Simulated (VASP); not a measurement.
# PmHf (P-6m2) in VASP: equation of state

Aim: energy against volume of PmHf in PBE, for its equilibrium volume and stiffness.

Program: VASP 6.6.1. These are calculated values, not measurements. Logs are shortened: lines on timing, memory, paths and dates and some standing lists are left out, and cuts for length are marked.

**1. The crystal as given**

Symmetry: P-6m2, No. 187, hexagonal system. Conventional cell: a = 3.375 Å, b = 3.375 Å, c = 5.553 Å, α = 90.00°, β = 90.00°, γ = 120.00°. Hf (site symmetry -6m2) is surrounded by 6 Hf at 3.37 Å and 6 Pm at 3.39 Å. Pm (site symmetry -6m2) has 6 Pm at 3.37 Å and 6 Hf at 3.39 Å as nearest neighbours.

The cell comes from a database or a generator and needn't be the stable form of this composition.

**2. Equation of state, PBE, collinear spin, ferromagnetic start, 25.74 Å³/atom (volume scaled by 0.94)**

Input file INCAR:

```
  PREC = Accurate
  ENCUT = 520
  EDIFF = 1E-7
  ISMEAR = -1
  SIGMA = 0.05
  LREAL = F
  LASPH = T
  NELM = 120
  ALGO = Normal
  ISIF = 2
  LWAVE = F
  LCHARG = F
  ISPIN = 2
  MAGMOM = 0 4
  LORBIT = 11
  LMAXMIX = 6
  GGA = PE
  NBANDS = 24
```

Input file KPOINTS:

```
regular mesh
0
Gamma
  9 9 5
```

Input file POSCAR:

```
PmHf
1.0
    3.3057733370      0.0000000000      0.0000000000
   -1.6528866685      2.8628836890      0.0000000000
    0.0000000000      0.0000000000      5.4394055814
Hf Pm
1 1
Direct
    0.3333333333      0.6666666667      0.5000000000
    0.0000000000      0.0000000000      0.0000000000
```

Potentials or basis: VASP PAW PBE potentials, release 64 (Hf_pv, Pm).

The run is started by

```bash
$ cat potpaw_PBE.64/Hf_pv/POTCAR potpaw_PBE.64/Pm/POTCAR > POTCAR
$ mpirun -np 1 vasp_std > vasp.out
```

OUTCAR:

```text
PREC = Accurate
   ENCUT = 520
   EDIFF = 1E-7
   ISMEAR = -1
   LREAL = F
   LASPH = T
   NELM = 120
   ISIF = 2
   ISPIN = 2
   LORBIT = 11
   GGA = PE

 Found     36 irreducible k-points:

 Following reciprocal coordinates:
            Coordinates               Weight
  0.000000  0.000000  0.000000      1.000000
  0.111111  0.000000  0.000000      6.000000
  0.222222  0.000000  0.000000      6.000000
  0.333333 -0.000000  0.000000      6.000000
  0.444444  0.000000  0.000000      6.000000
  0.111111  0.111111  0.000000      6.000000
   k-points           NKPTS =     36   k-points in BZ     NKDIM =     36   number of bands    NBANDS=     24
   number of dos      NEDOS =    301   number of ions     NIONS =      2
   total plane-waves  NPLWV =  31360
   dimension x,y,z NGX =    28 NGY =   28 NGZ =   40
   dimension x,y,z NGXF=    56 NGYF=   56 NGZF=   80
   ions per type =               1   1
   NGX,Y,Z   is equivalent  to a cutoff of  14.08, 14.08, 12.23 a.u.
   NGXF,Y,Z  is equivalent  to a cutoff of  28.16, 28.16, 24.45 a.u.
 SYSTEM =  unknown system
   PREC   = accura    normal or accurate (medium, high low for compatibility)
   ISTART =      0    job   : 0-new  1-cont  2-samecut
   ICHARG =      2    charge: 1-file 2-atom 10-const
   ISPIN  =      2    spin polarized calculation?
   LNONCOLLINEAR =      F non collinear calculations
   LSORBIT =      F    spin-orbit coupling
   LASPH  =      T    aspherical Exc in radial PAW
   ENCUT  =  520.0 eV  38.22 Ry    6.18 a.u.   6.15  6.15 10.11*2*pi/ulx,y,z
   NELM   =    120;   NELMIN=  2; NELMDL= -5     # of ELM steps
   EDIFF  = 0.1E-06   stopping-criterion for ELM
   LREAL  =      F    real-space projection
   EDIFFG = 0.1E-05   stopping-criterion for IOM
   NSW    =      0    number of steps for IOM
   IBRION =     -1    ionic relax: 0-MD 1-quasi-New 2-CG
   NFREE  =      0    steps in history (QN), initial steepest desc. (CG)
   ISIF   =      2    stress and relaxation
   ISYM   =      2    0-nonsym 1-usesym 2-fastsym
   POTIM  = 0.5000    time-step for ionic-motion
   TEBEG  =    0.0;   TEEND  =   0.0 temperature during run
   PSTRESS=    0.0 pullay stress
   NELECT =      25.0000    total number of electrons
   NUPDOWN=      -1.0000    fix difference up-down
   EMIN   =  10.00;   EMAX   =-10.00  energy-range for DOS
   EFERMI =   0.00;   METHOD = LEGACY
   ISMEAR =    -1;   SIGMA  =   0.05  broadening in eV -4-tet -1-fermi 0-gaus
   EFERMI_NEDOS =   21; number of points for ismear=-14 and -15
   IALGO  =     38    algorithm
   IMIX   =      4    mixing-type and parameters
     AMIX     =   0.40;   BMIX     =  1.00
     AMIX_MAG =   1.60;   BMIX_MAG =  1.00
  volume/ion in A,a.u.               =      25.74       173.70
  Fermi-wavevector in a.u.,A,eV,Ry     =   1.286803  2.431705 22.529373  1.655862
  Thomas-Fermi vector in A             =   2.418856
   LORBIT       =     11    0 simple, 1 ext, 2 COOP (PROOUT), +10 PAW based schemes
   GGA     = PE    functional components
   LHFCALC =     F    Hartree Fock is set to
   AEXX    =    0.0000 exact exchange contribution
   IVDW    =     0    specifies the selected vdW correction
   LEPSILON=     F    determine dielectric tensor
   LRPA    =     F    only Hartree local field effects (RPA)
 spin polarized calculation
  energy-cutoff  :      520.00
  volume of cell :       51.48
 maximum number of plane-waves:      1404
 NGX is ok and might be reduce to    28
   NGX = 13   NGY = 13   NGZ = 21

 number of electron      24.9999999 magnetization       5.0523470

 Free energy of the ion-electron system (eV)
  ---------------------------------------------------
  ext. energy  EPLUGINS =         0.00000000
  ---------------------------------------------------
  free energy    TOTEN  =       -17.26446957 eV

  energy without entropy =      -17.21633910  energy(sigma->0) =      -17.24040433

 E-fermi :   6.0512     XC(G=0): -10.9149

 val. band max:        6.0469162108   @ k =   0.0000   0.0000   0.2000
 cond. band min:       6.0529455406   @ k =   0.2222   0.0000   0.4000
 fundamental gap:      0.0060293298
 Fermi energy:         6.0512463609

 spin component 1

 k-point     1 :       0.0000    0.0000    0.0000
  band No.  band energies     occupation
      1     -32.4234      1.00000
      2     -24.7746      1.00000
      3     -24.4303      1.00000
      4     -24.4303      1.00000
      5     -12.8309      1.00000
      6     -11.9450      1.00000
[... 16 lines left out ...]
     23       9.1965      0.00000
     24       9.1965      0.00000
[... 112 lines left out ...]
      2     -24.7538      1.00000
      3     -24.5554      1.00000
      4     -24.4653      1.00000
      5     -12.7418      1.00000
      6     -12.5717      1.00000
[... 16 lines left out ...]
     23       8.8255      0.00000
     24      10.0418      0.00000

 [... further k-points ...]

 spin component 2

 k-point     1 :       0.0000    0.0000    0.0000
  band No.  band energies     occupation
      1     -30.3191      1.00000
      2     -24.7547      1.00000
      3     -24.4337      1.00000
      4     -24.4337      1.00000
      5     -11.3405      1.00000
      6     -10.2931      1.00000
[... 16 lines left out ...]
     23       9.7175      0.00000
     24       9.7301      0.00000
[... 112 lines left out ...]
      2     -24.7343      1.00000
      3     -24.5589      1.00000
      4     -24.4688      1.00000
      5     -11.2404      1.00000
      6     -10.9638      1.00000
[... 16 lines left out ...]
     23       9.9110      0.00000
     24      11.3512      0.00000

 [... further k-points ...]

------------------------ aborting loop because EDIFF is reached ----------------------------------------

  FORCE on cell =-STRESS in cart. coord.  units (eV):
  Direction    XX          YY          ZZ          XY          YZ          ZX
  --------------------------------------------------------------------------------------
  -------------------------------------------------------------------------------------
  Total        0.0268985      0.0268985      0.7740429      0.0000000     -0.0000000     -0.0000000
  in kB        0.8371633      0.8371633     24.0905877      0.0000000     -0.0000000     -0.0000000
  external PRESSURE =       8.5883047 kB  Pullay stress =       0.0000000 kB

 VOLUME and BASIS-vectors are now :
 -----------------------------------------------------------------------------
  energy-cutoff  :      520.00
  volume of cell :       51.48
      direct lattice vectors                 reciprocal lattice vectors
     3.305773337  0.000000000  0.000000000     0.302501079  0.174649079  0.000000000
    -1.652886669  2.862883689  0.000000000     0.000000000  0.349298158  0.000000000
     0.000000000  0.000000000  5.439405581     0.000000000  0.000000000  0.183843618

 POSITION                                       TOTAL-FORCE (eV/Angst)
 -----------------------------------------------------------------------------------
     -0.00000      1.90859      2.71970         0.000000      0.000000      0.000000
      0.00000      0.00000      0.00000        -0.000000     -0.000000      0.000000
 -----------------------------------------------------------------------------------
    total drift:                                0.000000     -0.000000     -0.000000

  FREE ENERGIE OF THE ION-ELECTRON SYSTEM (eV)
  ---------------------------------------------------
  free  energy   TOTEN  =       -17.2644695678 eV

  energy  without entropy=      -17.2163390984  energy(sigma->0) =      -17.24040433

 total charge

# of ion       s       p       d       f       tot
--------------------------------------------------
    1        0.402   6.283   1.475   0.000   8.159
    2        2.056   5.484   0.660   4.320  12.520
--------------------------------------------------
tot          2.458  11.766   2.135   4.320  20.679

 magnetization (x)

# of ion       s       p       d       f       tot
--------------------------------------------------
    1       -0.002   0.038   0.003   0.000   0.039
    2        0.001   0.032   0.192   4.256   4.480
--------------------------------------------------
tot         -0.002   0.071   0.194   4.256   4.519
```

Run time: 86 s. Hardware: 1 thread of Intel Xeon 6975P-C (Granite Rapids), shared host; peak memory 0.25 GiB.

Results:

```yaml
Free_energy: -17.2645 eV
Pressure: 0.9 GPa
Band_gap_on_the_k_mesh: none (metal or under the smearing width)
Net_moment: 5.05 μB per cell
Site_moments: Hf +0.04; Pm +4.48 μB
Valence_electrons_inside_the_program's_atomic_spheres: Hf 8.16; Pm 12.52
```

Caveat: the magnetic or orbital state may not be the lowest; without U or exact exchange the f levels are misplaced, which can close gaps and shift moments and volumes.

(Continued in part 2 of 2.)
